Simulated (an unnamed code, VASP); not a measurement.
# ZnSe (Stilleite): VASP beside the unnamed code

Aim: how closely do two programs agree when they are given the same cell, functional and k mesh? The cell is taken from a series of runs on this material, whose earlier steps may have relaxed, scaled, displaced or heated it; both programs get it as it stands.

Program: the unnamed code. Level of theory: plane waves, with VASP 6.6.1 beside it; LDA. Results are calculated unless marked as measured.

## Step 1: The structure

Symmetry: I-4m2, No. 119, tetragonal system. Conventional cell: a = 4.015 Å, b = 4.015 Å, c = 5.430 Å, α = 90.00°, β = 90.00°, γ = 90.00°. Nearest to Zn lie 4 Se at 2.42 Å. Nearest to Se lie 4 Zn at 2.42 Å. Farther neighbours and most contacts between anions are not listed.

As a file:

```cif
data_structure
_symmetry_space_group_name_H-M 'P 1'
_symmetry_Int_Tables_number 1
_cell_length_a 3.9286
_cell_length_b 3.9286
_cell_length_c 4.0154
_cell_angle_alpha 59.266
_cell_angle_beta 59.266
_cell_angle_gamma 61.468
_cell_volume 43.78
loop_
_atom_site_label
_atom_site_type_symbol
_atom_site_fract_x
_atom_site_fract_y
_atom_site_fract_z
_atom_site_occupancy
Zn1 Zn 0.00000 0.00000 0.00000 1
Se2 Se 0.75000 0.75000 0.75000 1
```

## Step 2: VASP: zone-centre phonons, LDA

Second derivatives magnify differences that forces hide, and they need a tight electronic threshold.

Lines of VASP's logs that name or quote its potential files are left out.

File INCAR:

```
SYSTEM = ZnSe
PREC = Accurate
ENCUT = 500
EDIFF = 1E-08
NELM = 120
ISMEAR = 0
SIGMA = 0.01
LREAL = .FALSE.
ALGO = Normal
GGA = CA
NBANDS = 15
LORBIT = 11
LWAVE = .FALSE.
LCHARG = .FALSE.
ISIF = 2
IBRION = 8
LEPSILON = .TRUE.
LASPH = .TRUE.
GGA_COMPAT = .FALSE.
EFERMI = MIDGAP
KPAR = 2
```

File POSCAR:

```
ZnSe
1.0
    0.0000000000      2.8393489342      2.7151133419
    2.8393489342      0.0000000000      2.7151133419
    2.8393489342      2.8393489342      0.0000000000
Zn Se
1 1
Direct
    0.0000000000      0.0000000000      0.0000000000
    0.7500000000      0.7500000000      0.7500000000
```

File KPOINTS:

```
Automatic mesh
0
Gamma
12 12 12
0 0 0
```

Potentials, in the order of the species: Zn and Se (LDA family, release 64).

Command:

```sh
$ mpirun -np 2 vasp_std
```

Numbers of over 12 decimals in the logs are rounded to 6 here.

Log:

```text
[banner, memory and clock lines left out]
running    2 mpi-ranks, on    1 nodes
 distrk:  each k-point on    1 cores,    2 groups
 distr:  one band on    1 cores,    1 groups

 POSCAR found type information on POSCAR ZnSe
 POSCAR found :  2 types and       2 ions
 LDA part: xc-table for (Slater(with rela. corr.)+CA(PZ))
 , standard interpolation
 POSCAR, INCAR and KPOINTS ok, starting setup
 FFT: planning ... GRIDC
 FFT: planning ... GRID_SOFT
 FFT: planning ... GRID
 WAVECAR not read
 entering main loop
       N       E                     dE             d eps       ncg     rms          rms(c)
DAV:   1     0.860085838410E+02    0.86009E+02   -0.87122E+03  4890   0.136E+03
DAV:   2    -0.210671356573E+01   -0.88115E+02   -0.83377E+02  5415   0.259E+02
DAV:   3    -0.762748360427E+01   -0.55208E+01   -0.54955E+01  6031   0.642E+01
DAV:   4    -0.767596495932E+01   -0.48481E-01   -0.48473E-01  5842   0.642E+00
DAV:   5    -0.767621036010E+01   -0.24540E-03   -0.24540E-03  6220   0.419E-01    0.514E+00
DAV:   6    -0.739610875267E+01    0.28010E+00   -0.59422E-01  7106   0.271E+01    0.389E+00
DAV:   7    -0.737034969831E+01    0.25759E-01   -0.16163E-01  5863   0.406E+00    0.161E+00
DAV:   8    -0.736596851650E+01    0.43812E-02   -0.34868E-03  7208   0.805E-01    0.422E-01
DAV:   9    -0.736541401463E+01    0.55450E-03   -0.93923E-04  5912   0.260E-01    0.592E-02
DAV:  10    -0.736543129445E+01   -0.17280E-04   -0.11144E-04  5847   0.113E-01    0.180E-02
DAV:  11    -0.736542481565E+01    0.64788E-05   -0.14443E-05  7397   0.627E-02    0.424E-03
DAV:  12    -0.736542487280E+01   -0.57148E-07   -0.23950E-06  5877   0.113E-02    0.119E-03
DAV:  13    -0.736542489488E+01   -0.22084E-07   -0.79131E-08  6115   0.267E-03    0.488E-04
DAV:  14    -0.736542489580E+01   -0.92405E-09   -0.10197E-09  3558   0.559E-04
   1 F= -.73654249E+01 E0= -.73654249E+01  d E =0.000000E+00
 Linear response reoptimize wavefunctions to high precision
DAV:   1    -0.736542489497E+01    0.83423E-09   -0.14451E-09  4573   0.724E-04
DAV:   2    -0.736542489502E+01   -0.52751E-10   -0.47526E-10  2935   0.157E-04
 Linear response G [H, r] |phi>, progress :
  Direction:   1
       N       E                     dE             d eps       ncg     rms
RMM:   1    -0.500537859820E+02   -0.50054E+02    0.19686E+02  8066   0.705E+01
RMM:   2    -0.531241691759E+02   -0.30704E+01   -0.98280E+00  8317   0.236E+01
RMM:   3    -0.532642548859E+02   -0.14009E+00   -0.24688E-01  8744   0.493E+00
RMM:   4    -0.532870351968E+02   -0.22780E-01    0.81124E-03  9186   0.970E-01
RMM:   5    -0.532899365136E+02   -0.29013E-02    0.33867E-03  9316   0.246E-01
RMM:   6    -0.532904155421E+02   -0.47903E-03    0.96657E-04  9420   0.672E-02
RMM:   7    -0.532905593965E+02   -0.14385E-03   -0.25918E-04  9358   0.211E-02
RMM:   8    -0.532905436981E+02    0.15698E-04   -0.62345E-05  8180   0.714E-03
RMM:   9    -0.532905474080E+02   -0.37100E-05   -0.17947E-04  7282   0.258E-03
RMM:  10    -0.532905410897E+02    0.63183E-05   -0.58840E-05  6663   0.108E-03
RMM:  11    -0.532905405452E+02    0.54445E-06   -0.10500E-04  5807   0.525E-04
RMM:  12    -0.532905400960E+02    0.44924E-06   -0.50951E-05  5264   0.344E-04
RMM:  13    -0.532905393563E+02    0.73971E-06   -0.11042E-04  4761   0.267E-04
RMM:  14    -0.532905401519E+02   -0.79566E-06   -0.43084E-05  4241   0.245E-04
RMM:  15    -0.532905387566E+02    0.13953E-05   -0.11234E-04  3851   0.234E-04
RMM:  16    -0.532905402792E+02   -0.15226E-05   -0.41620E-05  3519   0.231E-04
RMM:  17    -0.532905384848E+02    0.17944E-05   -0.11051E-04  3268   0.229E-04
 Linear response G [H, r] |phi>, progress :
  Direction:   2
       N       E                     dE             d eps       ncg     rms
RMM:   1    -0.469269801682E+02   -0.46927E+02    0.21404E+02  8012   0.711E+01
RMM:   2    -0.505001559734E+02   -0.35732E+01   -0.84656E+00  8268   0.225E+01
RMM:   3    -0.506421817469E+02   -0.14203E+00   -0.14828E-01  8702   0.445E+00
RMM:   4    -0.506639414266E+02   -0.21760E-01    0.12625E-02  9222   0.891E-01
RMM:   5    -0.506668803669E+02   -0.29389E-02    0.41476E-03  9294   0.221E-01
RMM:   6    -0.506673695303E+02   -0.48916E-03    0.10107E-03  9424   0.596E-02
RMM:   7    -0.506675098172E+02   -0.14029E-03   -0.21361E-04  9341   0.187E-02
RMM:   8    -0.506674966954E+02    0.13122E-04   -0.81171E-05  8117   0.627E-03
RMM:   9    -0.506674990965E+02   -0.24011E-05   -0.65147E-05  7214   0.232E-03
RMM:  10    -0.506674944148E+02    0.46817E-05   -0.13289E-05  6647   0.101E-03
RMM:  11    -0.506674930537E+02    0.13612E-05    0.48281E-06  5821   0.529E-04
RMM:  12    -0.506674926894E+02    0.36428E-06   -0.13864E-05  5241   0.376E-04
RMM:  13    -0.506674916730E+02    0.10164E-05    0.21089E-05  4811   0.316E-04
RMM:  14    -0.506674927938E+02   -0.11208E-05   -0.17750E-05  4329   0.293E-04
RMM:  15    -0.506674915026E+02    0.12912E-05    0.16339E-05  3917   0.287E-04
[...]
RMM:   7    -0.851297218069E+00    0.12056E-06   -0.43384E-07  5615   0.946E-04
RMM:   8    -0.851297231995E+00   -0.13926E-07   -0.33422E-07  5581   0.369E-04
RMM:   9    -0.851297210360E+00    0.21635E-07   -0.46877E-08  5004   0.170E-04
RMM:  10    -0.851297212830E+00   -0.24704E-08   -0.35617E-08  4102   0.845E-05
 change of polarisation eV/A/(eV/A) component  3 :     0.639    -0.411     1.703
[...]
Direction:   3
       N       E                     dE             d eps       ncg     rms          rms(c)
RMM:   1    -0.777614316258E+00   -0.77761E+00   -0.32171E+00 11739   0.360E+00
RMM:   2    -0.850834890165E+00   -0.73221E-01   -0.14180E-02 14740   0.690E-01    0.138E+00
RMM:   3    -0.813559354435E+00    0.37276E-01   -0.22549E-02 13988   0.825E-01    0.750E-01
RMM:   4    -0.828073001954E+00   -0.14514E-01   -0.26773E-02 14754   0.872E-01    0.139E-01
RMM:   5    -0.835762326994E+00   -0.76893E-02   -0.11559E-03 14676   0.183E-01    0.289E-02
RMM:   6    -0.836596194822E+00   -0.83387E-03   -0.60563E-05 14125   0.453E-02    0.158E-02
RMM:   7    -0.836835603350E+00   -0.23941E-03   -0.59377E-06 14931   0.129E-02    0.124E-03
RMM:   8    -0.836851977038E+00   -0.16374E-04   -0.90610E-07 14636   0.247E-03    0.814E-04
RMM:   9    -0.836850599731E+00    0.13773E-05   -0.19266E-07 15338   0.844E-04    0.734E-05
RMM:  10    -0.836852579000E+00   -0.19793E-05   -0.16336E-07 12227   0.223E-04    0.382E-05
RMM:  11    -0.836853015204E+00   -0.43620E-06    0.17706E-07 10685   0.103E-04    0.629E-06
 change of polarisation eV/A/(eV/A) component  3 :     0.533     0.065     1.583
 dielectric tensor                  component  3 :     2.203     0.268     7.543
 Linear response DOF=           4
 Linear response progress:
  Degree of freedom:   1/  4
       N       E                     dE             d eps       ncg     rms          rms(c)
RMM:   1    -0.213032370576E+00   -0.21303E+00   -0.10940E-02 19984   0.204E+00
RMM:   2    -0.211215635813E+00    0.18167E-02   -0.25454E-03 22809   0.384E-01    0.884E-02
RMM:   3    -0.210969619072E+00    0.24602E-03   -0.36119E-05 25853   0.478E-02    0.531E-02
RMM:   4    -0.210668622425E+00    0.30100E-03   -0.16260E-05 26822   0.276E-02    0.262E-03
RMM:   5    -0.210685365287E+00   -0.16743E-04   -0.55037E-07 27609   0.508E-03    0.741E-04
RMM:   6    -0.210684040190E+00    0.13251E-05   -0.40094E-08 28020   0.100E-03    0.332E-04
RMM:   7    -0.210683829424E+00    0.21077E-06   -0.10735E-08 27552   0.299E-04    0.337E-05
RMM:   8    -0.210683486839E+00    0.34259E-06   -0.11050E-09 27656   0.103E-04    0.111E-05
RMM:   9    -0.210683489813E+00   -0.29739E-08   -0.25270E-10 28526   0.376E-05    0.359E-06
 first order change of Fermi-energy  -0.10797E-04
 force on displaced ion       1 direction 1 :  -6.065   0.000  -0.000
 Born effective charge ion    1 direction 1 :   2.042   0.000   0.000
 Linear response progress:
  Degree of freedom:   2/  4
       N       E                     dE             d eps       ncg     rms          rms(c)
RMM:   1    -0.212691223432E+00   -0.21269E+00   -0.87687E-03 11754   0.205E+00
RMM:   2    -0.211001050389E+00    0.16902E-02   -0.23487E-03 13315   0.370E-01    0.856E-02
RMM:   3    -0.210750143454E+00    0.25091E-03   -0.35493E-05 15074   0.467E-02    0.515E-02
RMM:   4    -0.210444954402E+00    0.30519E-03   -0.17687E-05 15444   0.289E-02    0.282E-03
RMM:   5    -0.210462211626E+00   -0.17257E-04   -0.64176E-07 16095   0.557E-03    0.762E-04
RMM:   6    -0.210459742630E+00    0.24690E-05   -0.31760E-08 16395   0.105E-03    0.344E-04
RMM:   7    -0.210459465469E+00    0.27716E-06   -0.61947E-09 16174   0.313E-04    0.319E-05
RMM:   8    -0.210459202087E+00    0.26338E-06   -0.42351E-10 16136   0.986E-05    0.124E-05
RMM:   9    -0.210459226054E+00   -0.23966E-07   -0.12772E-10 16635   0.379E-05    0.343E-06
RMM:  10    -0.210459220535E+00    0.55181E-08   -0.80134E-11 14992   0.156E-05    0.194E-06
 first order change of Fermi-energy  -0.64859E-04
 force on displaced ion       1 direction 3 :  -0.000  -0.000  -5.850
 Born effective charge ion    1 direction 3 :   0.000   0.000   1.901
 Linear response progress:
  Degree of freedom:   3/  4
       N       E                     dE             d eps       ncg     rms          rms(c)
RMM:   1    -0.826531663096E-01   -0.82653E-01    0.10584E-01 34765   0.175E+00
RMM:   2    -0.820605549198E-01    0.59261E-03   -0.32258E-03 22429   0.501E-01    0.121E-01
RMM:   3    -0.822235760738E-01   -0.16302E-03   -0.17587E-04 25216   0.104E-01    0.658E-02
RMM:   4    -0.825128352268E-01   -0.28926E-03   -0.43655E-05 25476   0.462E-02    0.819E-03
RMM:   5    -0.825175395168E-01   -0.47043E-05   -0.14403E-06 25682   0.914E-03    0.390E-03
RMM:   6    -0.825089409317E-01    0.85986E-05   -0.11015E-07 25578   0.241E-03    0.172E-03
RMM:   7    -0.825047256657E-01    0.42153E-05   -0.48763E-08 25629   0.937E-04    0.342E-04
RMM:   8    -0.825067565833E-01   -0.20309E-05   -0.60369E-09 26391   0.310E-04    0.484E-05
RMM:   9    -0.825069246251E-01   -0.16804E-06   -0.12635E-09 26721   0.997E-05    0.131E-05
RMM:  10    -0.825068240463E-01    0.10058E-06    0.26680E-10 26837   0.254E-05    0.464E-06
RMM:  11    -0.825068397158E-01   -0.15669E-07   -0.45899E-10 23399   0.104E-05    0.213E-06
RMM:  12    -0.825068443497E-01   -0.46339E-08    0.10365E-09 15311   0.555E-06    0.239E-07
 first order change of Fermi-energy   0.12138E-03
 force on displaced ion       2 direction 1 :  -6.092  -0.000  -0.000
 Born effective charge ion    2 direction 1 :  -2.047   0.000   0.000
 Linear response progress:
  Degree of freedom:   4/  4
       N       E                     dE             d eps       ncg     rms          rms(c)
RMM:   1    -0.824635952509E-01   -0.82464E-01    0.10152E-01 20081   0.173E+00
RMM:   2    -0.818629427109E-01    0.60065E-03   -0.32060E-03 13290   0.492E-01    0.116E-01
RMM:   3    -0.820120467845E-01   -0.14910E-03   -0.16674E-04 14686   0.101E-01    0.638E-02
RMM:   4    -0.822854743740E-01   -0.27343E-03   -0.36669E-05 14888   0.427E-02    0.772E-03
RMM:   5    -0.822938795762E-01   -0.84052E-05   -0.11186E-06 15021   0.778E-03    0.376E-03
RMM:   6    -0.822850718091E-01    0.88078E-05   -0.87064E-08 14892   0.200E-03    0.133E-03
RMM:   7    -0.822817759959E-01    0.32958E-05   -0.18022E-08 14983   0.737E-04    0.250E-04
RMM:   8    -0.822835297914E-01   -0.17538E-05   -0.59074E-09 15423   0.240E-04    0.321E-05
RMM:   9    -0.822836266143E-01   -0.96823E-07   -0.10079E-09 15341   0.752E-05    0.949E-06
RMM:  10    -0.822835338938E-01    0.92721E-07   -0.63543E-10 15453   0.199E-05    0.318E-06
RMM:  11    -0.822835435273E-01   -0.96335E-08   -0.27944E-10 13593   0.736E-06    0.159E-06
 first order change of Fermi-energy   0.73709E-03
 force on displaced ion       2 direction 3 :  -0.000  -0.000  -5.911
 Born effective charge ion    2 direction 3 :   0.000   0.000  -1.907
 Born effective charges drift removed
 Linear response finished
```

OUTCAR, selected parts (step 2):

```text
ion  position               nearest neighbor table
   1  0.000  0.000  0.000-   2 2.42   2 2.42   2 2.42   2 2.42
   2  0.750  0.750  0.750-   1 2.42   1 2.42   1 2.42   1 2.42

  LATTYP: Found a body centered tetragonal cell.
 ALAT       =     4.0154457711
 C/A-ratio  =     1.3523347079

 Subroutine GETGRP returns: Found  8 space group operations
 (whereof  8 operations were pure point group operations)

The static configuration has the point symmetry D_2d.

 Found    163 irreducible k-points:

   k-points           NKPTS =    163   k-points in BZ     NKDIM =    163   number of bands    NBANDS=     15

   dimension x,y,z NGX =    30 NGY =   30 NGZ =   30
   dimension x,y,z NGXF=    60 NGYF=   60 NGZF=   60

   ENCUT  =  500.0 eV  36.75 Ry    6.06 a.u.   7.16  7.16  7.32*2*pi/ulx,y,z

   NELECT =      18.0000    total number of electrons

 k-points in reciprocal lattice and weights: Automatic mesh
   0.00000000  0.00000000  0.00000000       0.001
   0.08333333  0.00000000  0.00000000       0.005
   0.16666667  0.00000000  0.00000000       0.005
   0.25000000  0.00000000  0.00000000       0.005
   0.33333333 -0.00000000  0.00000000       0.005
   0.41666667  0.00000000  0.00000000       0.005
   0.50000000  0.00000000  0.00000000       0.002
   0.08333333  0.08333333  0.00000000       0.001
   0.16666667  0.08333333  0.00000000       0.005
[...]
-0.33333333  0.16666667  0.50000000       0.002
  -0.25000000  0.25000000  0.50000000       0.001

 average (electrostatic) potential at core
       1 -37.9531       2 -61.9095

  Total       -0.3384806     -0.3384806      0.0947148      0.0000000      0.0000000      0.0000000
  in kB      -12.3876490    -12.3876490      3.4663554      0.0000000      0.0000000      0.0000000
  external PRESSURE =      -7.1029809 kB  Pullay stress =       0.0000000 kB

  energy-cutoff  :      500.00
  volume of cell :       43.78
      direct lattice vectors                 reciprocal lattice vectors
     0.000000000  2.839348934  2.715113342    -0.176096708  0.176096708  0.184154375
     2.839348934  0.000000000  2.715113342     0.176096708 -0.176096708  0.184154375
     2.839348934  2.839348934  0.000000000     0.176096708  0.176096708 -0.184154375

 POSITION                                       TOTAL-FORCE (eV/Angst)
 -----------------------------------------------------------------------------------
      0.00000      0.00000      0.00000         0.000000      0.000000     -0.000000
      4.25902      4.25902      4.07267        -0.000000     -0.000000      0.000000
 -----------------------------------------------------------------------------------
    total drift:                                0.000000      0.000000      0.000001

 MACROSCOPIC STATIC DIELECTRIC TENSOR (including local field effects in DFT)
 ------------------------------------------------------
           7.652265     0.000000     0.000000
          -0.000000     7.652265     0.000000
           0.000000     0.000000     7.542801
 ------------------------------------------------------

 PIEZOELECTRIC TENSOR (including local field effects)  for field in x, y, z        (C/m^2)
          XX          YY          ZZ          XY          YZ          ZX
  --------------------------------------------------------------------------------
  x     0.00000     0.00000    -0.00000     0.00000     0.67204     0.00000
  y     0.00000     0.00000    -0.00000     0.00000     0.00000     0.67204
  z     0.00000     0.00000     0.00000     0.73190     0.00000     0.00000

 BORN EFFECTIVE CHARGES (including local field effects) (in |e|, cummulative output)
 ---------------------------------------------------------------------------------
 ion    1
    1     2.04514     0.00000     0.00000
    2     0.00000     2.04514     0.00000
    3     0.00000     0.00000     1.90417
 ion    2
    1    -2.04514     0.00000     0.00000
    2     0.00000    -2.04514     0.00000
    3     0.00000     0.00000    -1.90417

 Eigenvectors and eigenvalues of the dynamical matrix
 ----------------------------------------------------

   1 f  =    6.444028 THz    40.489021 2PiTHz  214.949634 cm-1    26.650346 meV
             X         Y         Z           dx          dy          dz
      0.000000  0.000000  0.000000     0.738875    0.000000    0.000000
      4.259023  4.259023  4.072670    -0.673842    0.000000    0.000000

   2 f  =    6.444028 THz    40.489021 2PiTHz  214.949634 cm-1    26.650346 meV
             X         Y         Z           dx          dy          dz
      0.000000  0.000000  0.000000     0.000000   -0.738875    0.000000
      4.259023  4.259023  4.072670     0.000000    0.673842   -0.000000

   3 f  =    6.337464 THz    39.819462 2PiTHz  211.395051 cm-1    26.209634 meV
             X         Y         Z           dx          dy          dz
      0.000000  0.000000  0.000000     0.000000    0.000000    0.737851
      4.259023  4.259023  4.072670    -0.000000   -0.000000   -0.674963

   4 f/i=    0.006906 THz     0.043393 2PiTHz    0.230369 cm-1     0.028562 meV
             X         Y         Z           dx          dy          dz
      0.000000  0.000000  0.000000     0.193592    0.645434    0.000000
      4.259023  4.259023  4.072670     0.212276    0.707726    0.000000

   5 f/i=    0.006906 THz     0.043393 2PiTHz    0.230369 cm-1     0.028562 meV
             X         Y         Z           dx          dy          dz
      0.000000  0.000000  0.000000     0.645434   -0.193592   -0.000000
      4.259023  4.259023  4.072670     0.707726   -0.212276   -0.000000

   6 f/i=    0.016416 THz     0.103146 2PiTHz    0.547587 cm-1     0.067892 meV
             X         Y         Z           dx          dy          dz
      0.000000  0.000000  0.000000     0.000000    0.000000   -0.674963
      4.259023  4.259023  4.072670    -0.000000    0.000000   -0.737851

 MACROSCOPIC STATIC DIELECTRIC TENSOR IONIC CONTRIBUTION
 ------------------------------------------------------
           2.844154     0.000000     0.000000
           0.000000     2.844154     0.000000
           0.000000     0.000000     2.548436
 ------------------------------------------------------

 ELASTIC MODULI CONTR FROM IONIC RELAXATION (kBar)
 Direction    XX          YY          ZZ          XY          YZ          ZX
 --------------------------------------------------------------------------------
 XX           0.0000      0.0000      0.0000      0.0000      0.0000      0.0000
 YY           0.0000      0.0000      0.0000      0.0000      0.0000      0.0000
 ZZ           0.0000      0.0000      0.0000      0.0000      0.0000      0.0000
 XY           0.0000      0.0000      0.0000   -194.8910      0.0000      0.0000
 YZ           0.0000      0.0000      0.0000      0.0000   -205.4629     -0.0000
 ZX           0.0000      0.0000      0.0000      0.0000     -0.0000   -190.2686
 --------------------------------------------------------------------------------

 PIEZOELECTRIC TENSOR IONIC CONTR  for field in x, y, z        (C/m^2)
          XX          YY          ZZ          XY          YZ          ZX
  --------------------------------------------------------------------------------
  x     0.00000     0.00000     0.00000     0.00000    -0.71931    -0.00000
  y     0.00000     0.00000     0.00000     0.00000    -0.00000    -0.69220
  z     0.00000     0.00000     0.00000    -0.66314     0.00000     0.00000
```

(Part 1 of 2 ends here.)

[Lines on the potential files, build, host, timing and source positions are cut from VASP's logs without a mark.]

[Logs are printed without paths, hosts, clocks, repeated set-up lines and the standing remarks that a program may print on its own settings, such as how far it seeks lower states.]

[Hosts, paths, dates, database ids (printed as entryN), source tags and the programs' standing remarks are cut or masked in the printed files.]

[VASP runs that did not converge can be left out without a line of their own.]
